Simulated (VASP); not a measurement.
# YbSn (P4/mmm) in VASP: further runs

The runs below take YbSn through single point, with PBEsol.

All numbers are computed with VASP 6.6.1; they aren't measurements. Logs are shortened: lines on timing, memory, paths and dates and some standing lists are left out, and cuts for length are marked.

**1. The cell of the first run**

The structure is tetragonal, space group P4/mmm (No. 123). Conventional cell: a = 3.227 Å, b = 3.227 Å, c = 4.244 Å, α = 90.00°, β = 90.00°, γ = 90.00°. Yb (site symmetry 4/mmm) has 8 Sn at 3.12 Å and 6 Yb at 3.23 to 4.24 Å within 4.3 Å. Sn (site symmetry 4/mmm) has 8 Yb at 3.12 Å and 6 Sn at 3.23 to 4.24 Å within 4.3 Å.

**2. Single point, PBEsol**

INCAR reads:

```
PREC = Accurate ; ENCUT = 520
EDIFF = 1E-6 ; ISMEAR = -1
SIGMA = 0.1 ; LREAL = F
LASPH = T ; NELM = 60
ALGO = Normal ; ISIF = 2
LWAVE = F ; LCHARG = F
GGA = PS ; NBANDS = 26
```

KPOINTS reads:

```
Automatic mesh
0
Gamma
  9 9 7
```

POSCAR reads:

```
YbSn
1.0
    3.2268398614      0.0000000000      0.0000000000
    0.0000000000      3.2268398614      0.0000000000
    0.0000000000      0.0000000000      4.2443895696
Yb Sn
1 1
Direct
    0.5000000000      0.5000000000      0.5000000000
    0.0000000000      0.0000000000      0.0000000000
```

Potentials or basis: VASP PAW PBE potentials, release 64 (Yb, Sn_d).

On the command line:

```console
> cat potpaw_PBE.64/Yb/POTCAR potpaw_PBE.64/Sn_d/POTCAR > POTCAR
> mpirun -np 1 vasp_std > vasp.out
```

OUTCAR:

```text
PREC = Accurate
   ENCUT = 520
   EDIFF = 1E-6
   ISMEAR = -1
   LREAL = F
   LASPH = T
   NELM = 60
   ISIF = 2
   GGA = PS

 ion  position               nearest neighbor table
   1  0.500  0.500  0.500-   2 3.12   2 3.12   2 3.12   2 3.12   2 3.12   2 3.12   2 3.12   2 3.12

   2  0.000  0.000  0.000-   1 3.12   1 3.12   1 3.12   1 3.12   1 3.12   1 3.12   1 3.12   1 3.12

  LATTYP: Found a simple tetragonal cell.
 ALAT       =     3.2268398614
 C/A-ratio  =     1.3153393884

  Lattice vectors:

 A1 = (   3.2268398614,   0.0000000000,   0.0000000000)
 A2 = (   0.0000000000,   3.2268398614,   0.0000000000)
 A3 = (   0.0000000000,   0.0000000000,   4.2443895696)

Analysis of symmetry for initial positions (statically):
=====================================================================
 Subroutine PRICEL returns:
 Original cell was already a primitive cell.

 Routine SETGRP: Setting up the symmetry group for a
 simple tetragonal supercell.

 Subroutine GETGRP returns: Found 16 space group operations
 (whereof 16 operations were pure point group operations)
 out of a pool of 16 trial point group operations.

The static configuration has the point symmetry D_4h.

Analysis of symmetry for dynamics (positions and initial velocities):
=====================================================================
 Subroutine PRICEL returns:
 Original cell was already a primitive cell.

 Routine SETGRP: Setting up the symmetry group for a
 simple tetragonal supercell.

 Subroutine GETGRP returns: Found 16 space group operations
 (whereof 16 operations were pure point group operations)
 out of a pool of 16 trial point group operations.

The dynamic configuration has the point symmetry D_4h.

 Subroutine INISYM returns: Found 16 space group operations
 (whereof 16 operations are pure point group operations),
 and found     1 'primitive' translations

----------------------------------------------------------------------------------------

                                     Primitive cell

  volume of cell :      44.1947

  direct lattice vectors                    reciprocal lattice vectors
     3.226839861  0.000000000  0.000000000     0.309900721  0.000000000  0.000000000
     0.000000000  3.226839861  0.000000000     0.000000000  0.309900721  0.000000000
     0.000000000  0.000000000  4.244389570     0.000000000  0.000000000  0.235605140

  length of vectors
     3.226839861  3.226839861  4.244389570     0.309900721  0.309900721  0.235605140

  position of ions in fractional coordinates (direct lattice)
     0.500000000  0.500000000  0.500000000
     0.000000000  0.000000000  0.000000000

  ion indices of the primitive-cell ions
   primitive index   ion index
                 1           1
                 2           2

----------------------------------------------------------------------------------------

 KPOINTS: Automatic mesh

Automatic generation of k-mesh.
 Grid dimensions read from file:
 generate k-points for:    9    9    7

 Generating k-lattice:

  Cartesian coordinates                     Fractional coordinates (reciprocal lattice)
     0.034433413  0.000000000  0.000000000     0.111111111  0.000000000  0.000000000
     0.000000000  0.034433413  0.000000000     0.000000000  0.111111111  0.000000000
     0.000000000  0.000000000  0.033657877     0.000000000  0.000000000  0.142857143

  Length of vectors
     0.034433413  0.034433413  0.033657877

  Shift w.r.t. Gamma in fractional coordinates (k-lattice)
     0.000000000  0.000000000  0.000000000

 Subroutine IBZKPT returns following result:
 ===========================================

 Found     60 irreducible k-points:

 Following reciprocal coordinates:
            Coordinates               Weight
  0.000000  0.000000  0.000000      1.000000
  0.111111  0.000000  0.000000      4.000000
  0.222222  0.000000  0.000000      4.000000
  0.333333  0.000000  0.000000      4.000000
  0.444444  0.000000  0.000000      4.000000
  0.111111  0.111111  0.000000      4.000000
[... 16 lines left out ...]
  0.333333  0.111111  0.142857     16.000000
  0.444444  0.111111  0.142857     16.000000
 [... further k-points ...]
   k-points           NKPTS =     60   k-points in BZ     NKDIM =     60   number of bands    NBANDS=     26
   number of dos      NEDOS =    301   number of ions     NIONS =      2
   total plane-waves  NPLWV =  18432
   dimension x,y,z NGX =    24 NGY =   24 NGZ =   32
   dimension x,y,z NGXF=    48 NGYF=   48 NGZF=   64
   ions per type =               1   1
   NGX,Y,Z   is equivalent  to a cutoff of  12.36, 12.36, 12.53 a.u.
   NGXF,Y,Z  is equivalent  to a cutoff of  24.73, 24.73, 25.07 a.u.
 SYSTEM =  unknown system
   PREC   = accura    normal or accurate (medium, high low for compatibility)
   ISTART =      0    job   : 0-new  1-cont  2-samecut
   ICHARG =      2    charge: 1-file 2-atom 10-const
   ISPIN  =      1    spin polarized calculation?
   LNONCOLLINEAR =      F non collinear calculations
   LSORBIT =      F    spin-orbit coupling
   LASPH  =      T    aspherical Exc in radial PAW
   ENCUT  =  520.0 eV  38.22 Ry    6.18 a.u.   6.00  6.00  7.89*2*pi/ulx,y,z
   NELM   =     60;   NELMIN=  2; NELMDL= -5     # of ELM steps
   EDIFF  = 0.1E-05   stopping-criterion for ELM
   LREAL  =      F    real-space projection
   EDIFFG = 0.1E-04   stopping-criterion for IOM
   NSW    =      0    number of steps for IOM
   IBRION =     -1    ionic relax: 0-MD 1-quasi-New 2-CG
   NFREE  =      0    steps in history (QN), initial steepest desc. (CG)
   ISIF   =      2    stress and relaxation
   ISYM   =      2    0-nonsym 1-usesym 2-fastsym
   POTIM  = 0.5000    time-step for ionic-motion
   TEBEG  =    0.0;   TEEND  =   0.0 temperature during run
   PSTRESS=    0.0 pullay stress
   NELECT =      38.0000    total number of electrons
   NUPDOWN=      -1.0000    fix difference up-down
   EMIN   =  10.00;   EMAX   =-10.00  energy-range for DOS
   EFERMI =   0.00;   METHOD = LEGACY
   ISMEAR =    -1;   SIGMA  =   0.10  broadening in eV -4-tet -1-fermi 0-gaus
   EFERMI_NEDOS =   21; number of points for ismear=-14 and -15
   IALGO  =     38    algorithm
   IMIX   =      4    mixing-type and parameters
     AMIX     =   0.40;   BMIX     =  1.00
     AMIX_MAG =   1.60;   BMIX_MAG =  1.00
  volume/ion in A,a.u.               =      22.10       149.12
  Fermi-wavevector in a.u.,A,eV,Ry     =   1.556728  2.941789 32.972377  2.423401
  Thomas-Fermi vector in A             =   2.660481
   LORBIT       =      0    0 simple, 1 ext, 2 COOP (PROOUT), +10 PAW based schemes
   GGA     = PS    functional components
   LHFCALC =     F    Hartree Fock is set to
   AEXX    =    0.0000 exact exchange contribution
   IVDW    =     0    specifies the selected vdW correction
   LEPSILON=     F    determine dielectric tensor
   LRPA    =     F    only Hartree local field effects (RPA)
 non-spin polarized calculation
  energy-cutoff  :      520.00
  volume of cell :       44.19
 maximum number of plane-waves:      1210
 NGX is ok and might be reduce to    24
   NGX = 11   NGY = 11   NGZ = 15

 number of electron      38.0000035 magnetization

 Free energy of the ion-electron system (eV)
  ---------------------------------------------------
  ext. energy  EPLUGINS =         0.00000000
  ---------------------------------------------------
  free energy    TOTEN  =        -9.42179054 eV

  energy without entropy =       -9.35516241  energy(sigma->0) =       -9.38847647

 E-fermi :   6.9644     XC(G=0): -11.7490

 val. band max:        6.9555859130   @ k =   0.2222   0.1111   0.0000
 cond. band min:       6.9972039053   @ k =   0.3333   0.3333   0.0000
 fundamental gap:      0.0416179923
 Fermi energy:         6.9644373990

 k-point     1 :       0.0000    0.0000    0.0000
  band No.  band energies     occupation
      1     -44.6611      2.00000
      2     -17.0455      2.00000
      3     -16.7226      2.00000
      4     -16.7226      2.00000
      5     -14.3446      2.00000
      6     -14.1579      2.00000
[... 18 lines left out ...]
     25      13.6963      0.00000
     26      14.2146      0.00000

 k-point     2 :       0.1111    0.0000    0.0000
  band No.  band energies     occupation
      1     -44.6569      2.00000
      2     -17.0399      2.00000
      3     -16.8127      2.00000
      4     -16.7164      2.00000
      5     -14.3254      2.00000
      6     -14.1466      2.00000
[... 18 lines left out ...]
     25      14.1938      0.00000
     26      14.5743      0.00000

 k-point     3 :       0.2222    0.0000    0.0000
  band No.  band energies     occupation
      1     -44.6463      2.00000
      2     -17.0332      2.00000
      3     -17.0259      2.00000
      4     -16.7004      2.00000
      5     -14.2851      2.00000
      6     -14.1355      2.00000
[... 18 lines left out ...]
     25      14.4758      0.00000
     26      15.2037      0.00000

 k-point     4 :       0.3333    0.0000    0.0000
  band No.  band energies     occupation
      1     -44.6341      2.00000
      2     -17.2718      2.00000
      3     -17.0102      2.00000
      4     -16.6823      2.00000
      5     -14.2535      2.00000
      6     -14.1535      2.00000
[... 18 lines left out ...]
     25      15.2885      0.00000
     26      15.3949      0.00000

 k-point     5 :       0.4444    0.0000    0.0000
  band No.  band energies     occupation
      1     -44.6262      2.00000
      2     -17.4215      2.00000
      3     -17.0000      2.00000
      4     -16.6705      2.00000
      5     -14.2392      2.00000
      6     -14.1651      2.00000
[... 18 lines left out ...]
     25      15.4573      0.00000
     26      16.2135      0.00000

 k-point     6 :       0.1111    0.1111    0.0000
  band No.  band energies     occupation
      1     -44.6528      2.00000
      2     -17.0333      2.00000
      3     -16.8144      2.00000
      4     -16.7960      2.00000
      5     -14.3044      2.00000
      6     -14.1378      2.00000
[... 427 lines left out ...]
 k-point    21 :       0.1111    0.1111    0.1429
  band No.  band energies     occupation
      1     -44.6526      2.00000
      2     -17.0484      2.00000
      3     -16.8135      2.00000
      4     -16.7989      2.00000
      5     -14.3045      2.00000
      6     -14.1348      2.00000
[... 18 lines left out ...]
     25      13.4768      0.00000
     26      16.5318      0.00000

 k-point    22 :       0.2222    0.1111    0.1429
  band No.  band energies     occupation
      1     -44.6420      2.00000
      2     -17.0336      2.00000
      3     -17.0166      2.00000
      4     -16.7858      2.00000
      5     -14.2602      2.00000
      6     -14.1469      2.00000
[... 18 lines left out ...]
     25      13.5578      0.00000
     26      16.7432      0.00000

 k-point    23 :       0.3333    0.1111    0.1429
  band No.  band energies     occupation
      1     -44.6299      2.00000
      2     -17.2559      2.00000
      3     -17.0052      2.00000
      4     -16.7633      2.00000
      5     -14.2260      2.00000
      6     -14.1694      2.00000
[... 18 lines left out ...]
     25      14.1397      0.00000
     26      15.9419      0.00000

 k-point    24 :       0.4444    0.1111    0.1429
  band No.  band energies     occupation
      1     -44.6220      2.00000
      2     -17.4027      2.00000
      3     -16.9907      2.00000
      4     -16.7484      2.00000
      5     -14.2113      2.00000
      6     -14.1841      2.00000
[... 18 lines left out ...]
     25      14.6299      0.00000
     26      15.6707      0.00000

 [... further k-points ...]

------------------------ aborting loop because EDIFF is reached ----------------------------------------

  FORCE on cell =-STRESS in cart. coord.  units (eV):
  Direction    XX          YY          ZZ          XY          YZ          ZX
  --------------------------------------------------------------------------------------
  -------------------------------------------------------------------------------------
  Total        3.2345051      3.2345051      3.2164671      0.0000000      0.0000000      0.0000000
  in kB      117.2595879    117.2595879    116.6056598      0.0000000      0.0000000      0.0000000
  external PRESSURE =     117.0416119 kB  Pullay stress =       0.0000000 kB

 VOLUME and BASIS-vectors are now :
 -----------------------------------------------------------------------------
  energy-cutoff  :      520.00
  volume of cell :       44.19
      direct lattice vectors                 reciprocal lattice vectors
     3.226839861  0.000000000  0.000000000     0.309900721  0.000000000  0.000000000
     0.000000000  3.226839861  0.000000000     0.000000000  0.309900721  0.000000000
     0.000000000  0.000000000  4.244389570     0.000000000  0.000000000  0.235605140

 POSITION                                       TOTAL-FORCE (eV/Angst)
 -----------------------------------------------------------------------------------
      1.61342      1.61342      2.12219         0.000000      0.000000      0.000000
      0.00000      0.00000      0.00000         0.000000      0.000000      0.000000
 -----------------------------------------------------------------------------------
    total drift:                                0.000000      0.000000     -0.000000

  FREE ENERGIE OF THE ION-ELECTRON SYSTEM (eV)
  ---------------------------------------------------
  free  energy   TOTEN  =        -9.4217905400 eV

  energy  without entropy=       -9.3551624073  energy(sigma->0) =       -9.38847647
```

It took 50 s on 1 thread of Intel Xeon 6975P-C (Granite Rapids), shared host; peak memory 0.21 GiB.

What came out:

- Free energy: -9.4218 eV
- Pressure: 11.7 GPa
- Band gap on the k mesh: zero (bands 19 and 20 overlap by 1.07 eV)

Caveat: the cell stands under pressure; the PAW data sets were made with another functional, which shifts forces and pressure a little; spin-orbit coupling is left out, which moves the levels of the heavy elements. Spin polarisation is off, so any magnetic state and its effect on volume and gap are missing.

**3. Single point, PBEsol**

This run uses another cell than the first one, of 23.49 Å³/atom.

INCAR reads:

```
SYSTEM = YbSn
ALGO = Normal
EDIFF = 1E-6
ENCUT = 520
GGA = PS
ISIF = 2
ISMEAR = -1
LASPH = .TRUE.
LCHARG = .FALSE.
LREAL = .FALSE.
LWAVE = .FALSE.
NBANDS = 26
NELM = 80
PREC = Accurate
SIGMA = 0.1
```

KPOINTS reads:

```
k-points
0
G
  9 9 7
  0 0 0
```

POSCAR reads:

```
YbSn
1.0
    3.3049930375      0.0000000000      0.0000000000
    0.0000000000      3.3049930375      0.0000000000
    0.0000000000      0.0000000000      4.3016265232
Yb Sn
1 1
Direct
    0.5000000000      0.5000000000      0.5000000000
    0.0000000000      0.0000000000      0.0000000000
```

Potentials or basis: VASP PAW PBE potentials, release 64 (Yb, Sn_d).

On the command line:

```console
> cat potpaw_PBE.64/Yb/POTCAR potpaw_PBE.64/Sn_d/POTCAR > POTCAR
> mpirun -np 1 vasp_std > vasp.out
```

It took 67 s on 1 thread of Intel Xeon 6975P-C (Granite Rapids), shared host; peak memory 0.23 GiB.

The run converged. Its results:

- Free energy: -9.5494 eV
- Pressure: 5.1 GPa
- Band gap on the k mesh: zero (bands 19 and 20 overlap by 1.15 eV)

Levels at points of the mesh, in eV from the Fermi level:
| k point | band 16 | band 17 | band 18 | band 19 | band 20 | band 21 | band 22 | band 23 |
| --- | --- | --- | --- | --- | --- | --- | --- | --- |
| (0.00, 0.00, 0.00) | -0.56 | -0.56 | -0.55 | -0.03 | 0.43 | 4.01 | 4.01 | 5.12 |

Caveat: the cell stands under pressure; the PAW data sets were made with another functional, which shifts forces and pressure a little; spin-orbit coupling is left out, which moves the levels of the heavy elements.

**4. Single point, PBEsol**

This run uses another cell than the first one, of 24.59 Å³/atom.

INCAR reads:

```
SYSTEM = YbSn
ALGO     = Normal         ! electronic algorithm
EDIFF    = 1E-6           ! SCF threshold, eV
ENCUT    = 520            ! plane-wave cutoff, eV
GGA      = PS             ! functional
ISIF     = 2              ! what is computed and relaxed
ISMEAR   = -1             ! smearing method
LASPH    = .True.         ! aspherical terms in the spheres
LCHARG   = .True.         ! write CHGCAR
LELF     = .True.         ! ELF
LREAL    = .False.        ! projectors in reciprocal space
LVHAR    = .True.       
LWAVE    = .False.        ! write WAVECAR
NBANDS   = 26             ! bands
NELM     = 60             ! most SCF steps
PREC     = Accurate       ! precision mode
SIGMA    = 0.1            ! smearing width, eV
```

KPOINTS reads:

```
k-points
0
Gamma
  9 9 7
  0 0 0
```

POSCAR reads:

```
YbSn
1.0
    3.3640255676      0.0000000000      0.0000000000
    0.0000000000      3.3640255676      0.0000000000
    0.0000000000      0.0000000000      4.3462314417
Yb Sn
1 1
Direct
    0.5000000000      0.5000000000      0.5000000000
    0.0000000000      0.0000000000      0.0000000000
```

On the command line:

```console
> cat potpaw_PBE.64/Yb/POTCAR potpaw_PBE.64/Sn_d/POTCAR > POTCAR
> mpirun -np 1 vasp_std > vasp.out
```

Wall time 50 s (1 thread of Intel Xeon 6975P-C (Granite Rapids), shared host); peak memory 0.23 GiB.

It converged, with:

```
Free energy            : -9.5956 eV
Pressure               : 3.5 GPa
Band gap on the k mesh : zero (bands 19 and 20 overlap by 1.18 eV)
```

Levels at points of the mesh, in eV from the Fermi level:
```csv
k point,band 17,band 18,band 19,band 20,band 21,band 22
"(0.00, 0.00, 0.00)",-0.54,-0.53,-0.02,0.52,3.78,3.78
```

Caveat: the cell stands under pressure; the PAW data sets were made with another functional, which shifts forces and pressure a little; spin-orbit coupling is left out, which moves the levels of the heavy elements. Spin polarisation is off, so any magnetic state and its effect on volume and gap are missing.

**5. Overview**

| cell | gap on the mesh (eV) | pressure (GPa) |
| --- | --- | --- |
| a = 3.227, b = 3.227, c = 4.244 Å, 2 atoms | none | 11.7 |
| a = 3.305, b = 3.305, c = 4.302 Å, 2 atoms | none | 5.1 |
| a = 3.364, b = 3.364, c = 4.346 Å, 2 atoms | none | 3.5 |

Alike in all rows: task single point; level PBEsol; potentials or basis VASP PAW PBE potentials, release 64 (Yb, Sn_d); no spin polarisation; k mesh 9 × 9 × 7; cutoff (eV) 520; smearing fermi-dirac 0.1 eV.

Caveats: the cell stands under pressure; the PAW data sets were made with another functional, which shifts forces and pressure a little; spin-orbit coupling is left out, which moves the levels of the heavy elements.

Total energies depend on the potentials used, so only differences within one code and one set of settings carry meaning.

The gap in the log of VASP goes by the Fermi energy; the results here count the filled bands.